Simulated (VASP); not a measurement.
# LuBi (P1) in VASP: notebook

Runs on LuBi. Level: r2SCAN. Tasks: single point.

Program: VASP 6.6.1. These are calculated values, not measurements. Logs are shortened: lines on timing, memory, paths and dates and some standing lists are left out, and cuts for length are marked.

**1. The cell of the first run**

The typed cell holds 2 atoms: a = 4.437 Å, b = 4.249 Å, c = 4.295 Å, α = 62.10°, β = 61.58°, γ = 63.29°.

**2. Single point, r2SCAN**

The input, POSCAR:

```
LuBi
1.0
   -0.1722000000      3.1823000000      3.0873100000
    3.0083000000     -0.0838600000      2.9989700000
    2.9937300000      3.0794000000     -0.0692900000
Lu Bi
1 1
Direct
    0.4889220707      0.4979932814      0.5158071996
    0.9655700000      0.9856500000      0.0032700000
```

The input, INCAR.step1:

```
SYSTEM = LuBi
PREC     = Accurate       ! precision mode
ENCUT    = 520            ! plane-wave cutoff, eV
ISMEAR   = 0              ! smearing method
SIGMA    = 0.1            ! smearing width, eV
LREAL    = .FALSE.        ! projectors in reciprocal space
LASPH    = .TRUE.         ! aspherical terms in the spheres
NELM     = 100            ! most SCF steps
NBANDS   = 27             ! bands
GGA      = PE             ! functional
ALGO     = Normal         ! electronic algorithm
EDIFF    = 1E-4           ! SCF threshold, eV
LWAVE    = .TRUE.         ! write WAVECAR
LCHARG   = .FALSE.        ! write CHGCAR
```

The input, INCAR.step2:

```
SYSTEM = LuBi
PREC     = Accurate       ! precision mode
ENCUT    = 520            ! plane-wave cutoff, eV
EDIFF    = 1E-7           ! SCF threshold, eV
ISMEAR   = 0              ! smearing method
SIGMA    = 0.1            ! smearing width, eV
LREAL    = .FALSE.        ! projectors in reciprocal space
LASPH    = .TRUE.         ! aspherical terms in the spheres
NELM     = 100            ! most SCF steps
ALGO     = Normal         ! electronic algorithm
ISIF     = 2              ! what is computed and relaxed
LWAVE    = .FALSE.        ! write WAVECAR
LCHARG   = .TRUE.         ! write CHGCAR
METAGGA  = R2SCAN         ! meta-GGA
LMIXTAU  = .TRUE.       
LELF     = .TRUE.         ! ELF
LVHAR    = .TRUE.       
NBANDS   = 27             ! bands
ISTART   = 1
```

The input, KPOINTS:

```
regular mesh
0
G
  5 6 6
  0 0 0
```

Potentials or basis: VASP PAW PBE potentials, release 64 (Lu, Bi_d).

Started as:

```console
$ cat potpaw_PBE.64/Lu/POTCAR potpaw_PBE.64/Bi_d/POTCAR > POTCAR
$ cp INCAR.step1 INCAR
$ mpirun -np 1 vasp_std > vasp.out
$ cp INCAR.step2 INCAR
$ mpirun -np 1 vasp_std > vasp.out
```

OUTCAR:

```text
SYSTEM = LuBi
   PREC = Accurate
   ENCUT = 520
   EDIFF = 1E-7
   ISMEAR = 0
   LREAL = .FALSE.
   LASPH = .TRUE.
   NELM = 100
   ISIF = 2
   METAGGA = R2SCAN
   ISTART = 1

 ion  position               nearest neighbor table
   1  0.489  0.498  0.516-   2 2.98   2 3.03   2 3.07   2 3.16   2 3.19   2 3.29
   2  0.966  0.986  0.003-   1 2.98   1 3.03   1 3.07   1 3.16   1 3.19   1 3.29

  LATTYP: Found a triclinic cell.
 ALAT       =     7.6154872751
 B/A-ratio  =     0.5578913110
 C/A-ratio  =     0.5872103235
 COS(alpha) =     0.0034815781
 COS(beta)  =     0.3156695706
 COS(gamma) =     0.8538823548

  Lattice vectors:

 A1 = (  -6.1888000000,   3.3500200000,  -2.9106300000)
 A2 = (  -3.0083000000,   0.0838600000,  -2.9989700000)
 A3 = (  -3.1659300000,   0.1029000000,   3.1566000000)

Analysis of symmetry for initial positions (statically):
=====================================================================
 Subroutine PRICEL returns:
 Original cell was already a primitive cell.

 Routine SETGRP: Setting up the symmetry group for a
 triclinic supercell.

 Subroutine GETGRP returns: Found  1 space group operations
 (whereof  1 operations were pure point group operations)
 out of a pool of  2 trial point group operations.

The static configuration has the point symmetry C_1 .

Analysis of symmetry for dynamics (positions and initial velocities):
=====================================================================
 Subroutine PRICEL returns:
 Original cell was already a primitive cell.

 Routine SETGRP: Setting up the symmetry group for a
 triclinic supercell.

 Subroutine GETGRP returns: Found  1 space group operations
 (whereof  1 operations were pure point group operations)
 out of a pool of  2 trial point group operations.

The dynamic configuration has the point symmetry C_1 .

 Subroutine INISYM returns: Found  1 space group operations
 (whereof  1 operations are pure point group operations),
 and found     1 'primitive' translations

----------------------------------------------------------------------------------------

                                     Primitive cell

  volume of cell :      60.1988

  direct lattice vectors                    reciprocal lattice vectors
    -0.172200000  3.182300000  3.087310000    -0.153312286  0.152603535  0.158056494
     3.008300000 -0.083860000  2.998970000     0.161590630 -0.153335929  0.167066746
     2.993730000  3.079400000 -0.069290000     0.162835838  0.162859979 -0.158788389

  length of vectors
     4.437135243  4.248614180  4.295337563     0.267907356  0.278450599  0.279736725

  position of ions in fractional coordinates (direct lattice)
     0.488922071  0.497993281  0.515807200
     0.965570000  0.985650000  0.003270000

  ion indices of the primitive-cell ions
   primitive index   ion index
                 1           1
                 2           2

----------------------------------------------------------------------------------------

 KPOINTS: regular mesh

Automatic generation of k-mesh.
 Grid dimensions read from file:
 generate k-points for:    5    6    6

 Generating k-lattice:

  Cartesian coordinates                     Fractional coordinates (reciprocal lattice)
    -0.030662457  0.030520707  0.031611299     0.200000000  0.000000000  0.000000000
     0.026931772 -0.025555988  0.027844458    -0.000000000  0.166666667 -0.000000000
     0.027139306  0.027143330 -0.026464731     0.000000000  0.000000000  0.166666667

  Length of vectors
     0.053581471  0.046408433  0.046622787

  Shift w.r.t. Gamma in fractional coordinates (k-lattice)
     0.000000000  0.000000000  0.000000000

 Subroutine IBZKPT returns following result:
 ===========================================

 Found     92 irreducible k-points:

 Following reciprocal coordinates:
            Coordinates               Weight
  0.000000  0.000000  0.000000      1.000000
  0.200000  0.000000 -0.000000      2.000000
  0.400000  0.000000 -0.000000      2.000000
  0.000000  0.166667  0.000000      2.000000
  0.200000  0.166667 -0.000000      2.000000
  0.400000  0.166667 -0.000000      2.000000
[... 16 lines left out ...]
  0.200000  0.166667  0.166667      2.000000
  0.400000  0.166667  0.166667      2.000000
 [... further k-points ...]
   k-points           NKPTS =     92   k-points in BZ     NKDIM =     92   number of bands    NBANDS=     27
   number of dos      NEDOS =    301   number of ions     NIONS =      2
   total plane-waves  NPLWV =  36864
   dimension x,y,z NGX =    36 NGY =   32 NGZ =   32
   dimension x,y,z NGXF=    72 NGYF=   64 NGZF=   64
   ions per type =               1   1
   NGX,Y,Z   is equivalent  to a cutoff of  13.49, 12.52, 12.39 a.u.
   NGXF,Y,Z  is equivalent  to a cutoff of  26.98, 25.04, 24.77 a.u.
 SYSTEM =  LuBi
   PREC   = accura    normal or accurate (medium, high low for compatibility)
   ISTART =      1    job   : 0-new  1-cont  2-samecut
   ICHARG =      0    charge: 1-file 2-atom 10-const
   ISPIN  =      1    spin polarized calculation?
   LNONCOLLINEAR =      F non collinear calculations
   LSORBIT =      F    spin-orbit coupling
   LASPH  =      T    aspherical Exc in radial PAW
   ENCUT  =  520.0 eV  38.22 Ry    6.18 a.u.   8.25  7.90  7.99*2*pi/ulx,y,z
   NELM   =    100;   NELMIN=  2; NELMDL=  0     # of ELM steps
   EDIFF  = 0.1E-06   stopping-criterion for ELM
   LREAL  =      F    real-space projection
   EDIFFG = 0.1E-05   stopping-criterion for IOM
   NSW    =      0    number of steps for IOM
   IBRION =     -1    ionic relax: 0-MD 1-quasi-New 2-CG
   NFREE  =      0    steps in history (QN), initial steepest desc. (CG)
   ISIF   =      2    stress and relaxation
   ISYM   =      2    0-nonsym 1-usesym 2-fastsym
   POTIM  = 0.5000    time-step for ionic-motion
   TEBEG  =    0.0;   TEEND  =   0.0 temperature during run
   PSTRESS=    0.0 pullay stress
   NELECT =      40.0000    total number of electrons
   NUPDOWN=      -1.0000    fix difference up-down
   EMIN   =  10.00;   EMAX   =-10.00  energy-range for DOS
   EFERMI =   0.00;   METHOD = LEGACY
   ISMEAR =     0;   SIGMA  =   0.10  broadening in eV -4-tet -1-fermi 0-gaus
   EFERMI_NEDOS =   21; number of points for ismear=-14 and -15
   IALGO  =     38    algorithm
   IMIX   =      4    mixing-type and parameters
     AMIX     =   0.40;   BMIX     =  1.00
     AMIX_MAG =   1.60;   BMIX_MAG =  1.00
  volume/ion in A,a.u.               =      30.10       203.12
  Fermi-wavevector in a.u.,A,eV,Ry     =   1.428561  2.699589 27.766595  2.040787
  Thomas-Fermi vector in A             =   2.548610
   LORBIT       =      0    0 simple, 1 ext, 2 COOP (PROOUT), +10 PAW based schemes
   METAGGA = R2SCAN    functional components
   LHFCALC =     F    Hartree Fock is set to
   AEXX    =    0.0000 exact exchange contribution
   IVDW    =     0    specifies the selected vdW correction
   LEPSILON=     F    determine dielectric tensor
   LRPA    =     F    only Hartree local field effects (RPA)
 non-spin polarized calculation
 Gauss-broadening in eV      SIGMA  =   0.10
  energy-cutoff  :      520.00
  volume of cell :       60.20
 maximum number of plane-waves:      1632
 NGX is ok and might be reduce to    36
   NGX = 17   NGY = 15   NGZ = 15

 number of electron      39.9999999 magnetization

 Free energy of the ion-electron system (eV)
  ---------------------------------------------------
  ext. energy  EPLUGINS =         0.00000000
  ---------------------------------------------------
  free energy    TOTEN  =       -98.31634087 eV

  energy without entropy =      -98.31483279  energy(sigma->0) =      -98.31558683

 E-fermi :   5.3002     XC(G=0): -11.0940

 val. band max:        5.2211193501   @ k =   0.0000   0.0000   0.0000
 cond. band min:       5.3447950030   @ k =  -0.0000   0.3333   0.3333
 fundamental gap:      0.1236756529
 Fermi energy:         5.3001590744

 k-point     1 :       0.0000    0.0000    0.0000
  band No.  band energies     occupation
      1     -53.7055      2.00000
      2     -23.7107      2.00000
      3     -23.6885      2.00000
      4     -23.6826      2.00000
      5     -17.6360      2.00000
      6     -17.6272      2.00000
[... 19 lines left out ...]
     26       7.9210      0.00000
     27      11.9762      0.00000

 k-point     2 :       0.2000    0.0000   -0.0000
  band No.  band energies     occupation
      1     -53.7053      2.00000
      2     -23.7175      2.00000
      3     -23.6955      2.00000
      4     -23.6934      2.00000
      5     -17.6240      2.00000
      6     -17.6175      2.00000
[... 19 lines left out ...]
     26      10.2037      0.00000
     27      12.5084      0.00000

 k-point     3 :       0.4000    0.0000   -0.0000
  band No.  band energies     occupation
      1     -53.7049      2.00000
      2     -23.7326      2.00000
      3     -23.7114      2.00000
      4     -23.7018      2.00000
      5     -17.6044      2.00000
      6     -17.6015      2.00000
[... 19 lines left out ...]
     26      11.5160      0.00000
     27      12.5962      0.00000

 k-point     4 :       0.0000    0.1667    0.0000
  band No.  band energies     occupation
      1     -53.7053      2.00000
      2     -23.7150      2.00000
      3     -23.7013      2.00000
      4     -23.6867      2.00000
      5     -17.6267      2.00000
      6     -17.6202      2.00000
[... 19 lines left out ...]
     26      10.1662      0.00000
     27      12.6583      0.00000

 k-point     5 :       0.2000    0.1667   -0.0000
  band No.  band energies     occupation
      1     -53.7051      2.00000
      2     -23.7156      2.00000
      3     -23.7068      2.00000
      4     -23.6909      2.00000
      5     -17.6258      2.00000
      6     -17.6152      2.00000
[... 19 lines left out ...]
     26      12.1345      0.00000
     27      12.9658      0.00000

 k-point     6 :       0.4000    0.1667   -0.0000
  band No.  band energies     occupation
      1     -53.7048      2.00000
      2     -23.7278      2.00000
      3     -23.7129      2.00000
      4     -23.7032      2.00000
      5     -17.6132      2.00000
      6     -17.6075      2.00000
[... 444 lines left out ...]
      1     -53.7050      2.00000
      2     -23.7219      2.00000
      3     -23.7103      2.00000
      4     -23.7000      2.00000
      5     -17.6152      2.00000
      6     -17.6073      2.00000
[... 19 lines left out ...]
     26      11.6581      0.00000
     27      12.8311      0.00000

 k-point    22 :      -0.0000    0.1667    0.1667
  band No.  band energies     occupation
      1     -53.7052      2.00000
      2     -23.7177      2.00000
      3     -23.7023      2.00000
      4     -23.6889      2.00000
      5     -17.6301      2.00000
      6     -17.6148      2.00000
[... 19 lines left out ...]
     26      11.8513      0.00000
     27      13.0798      0.00000

 k-point    23 :       0.2000    0.1667    0.1667
  band No.  band energies     occupation
      1     -53.7052      2.00000
      2     -23.7217      2.00000
      3     -23.6985      2.00000
      4     -23.6882      2.00000
      5     -17.6256      2.00000
      6     -17.6183      2.00000
[... 19 lines left out ...]
     26      10.4462      0.00000
     27      12.8603      0.00000

 k-point    24 :       0.4000    0.1667    0.1667
  band No.  band energies     occupation
      1     -53.7049      2.00000
      2     -23.7329      2.00000
      3     -23.7059      2.00000
      4     -23.6982      2.00000
      5     -17.6216      2.00000
      6     -17.6028      2.00000
[... 19 lines left out ...]
     26      11.7177      0.00000
     27      12.9417      0.00000

 [... further k-points ...]

------------------------ aborting loop because EDIFF is reached ----------------------------------------

  FORCE on cell =-STRESS in cart. coord.  units (eV):
  Direction    XX          YY          ZZ          XY          YZ          ZX
  --------------------------------------------------------------------------------------
  -------------------------------------------------------------------------------------
  Total        0.2339678     -0.6781416      0.6687432      0.5826622     -0.1656844      0.4893207
  in kB        6.2269991    -18.0485812     17.7984436     15.5074182     -4.4096508     13.0231560
  external PRESSURE =       1.9922871 kB  Pullay stress =       0.0000000 kB

 VOLUME and BASIS-vectors are now :
 -----------------------------------------------------------------------------
  energy-cutoff  :      520.00
  volume of cell :       60.20
      direct lattice vectors                 reciprocal lattice vectors
    -0.172200000  3.182300000  3.087310000    -0.153312286  0.152603535  0.158056494
     3.008300000 -0.083860000  2.998970000     0.161590630 -0.153335929  0.167066746
     2.993730000  3.079400000 -0.069290000     0.162835838  0.162859979 -0.158788389

 POSITION                                       TOTAL-FORCE (eV/Angst)
 -----------------------------------------------------------------------------------
      2.95811      3.10251      2.96718        -0.271377     -0.339376     -0.521857
      2.80865      3.00015      5.93672         0.271377      0.339376      0.521857
 -----------------------------------------------------------------------------------
    total drift:                                0.007156      0.000797      0.016801

  FREE ENERGIE OF THE ION-ELECTRON SYSTEM (eV)
  ---------------------------------------------------
  free  energy   TOTEN  =       -98.3163408714 eV

  energy  without entropy=      -98.3148327885  energy(sigma->0) =      -98.31558683
```

It took 10 min on 1 thread of Intel Xeon 8259CL, shared host; peak memory 0.31 GiB.

Results:

| Quantity | Value |
| --- | --- |
| Free energy | -98.3163 eV |
| Pressure | 0.2 GPa |
| Largest force | 0.679 eV/Å |
| Band gap on the k mesh | zero (bands 20 and 21 overlap by 0.71 eV) |

Forces in eV/Å, atoms in the order of the input:
```
Lu  -0.271 -0.339 -0.522
Bi   0.271  0.339  0.522
```

Stress tensor (GPa, compression positive):
```
 0.62  1.55  1.30
 1.55 -1.80 -0.44
 1.30 -0.44  1.78
```

Caveat: the PAW data sets were made with another functional, which shifts forces and pressure a little; spin-orbit coupling is left out, which moves the levels of the heavy elements.

(Continued in part 2 of 2.)
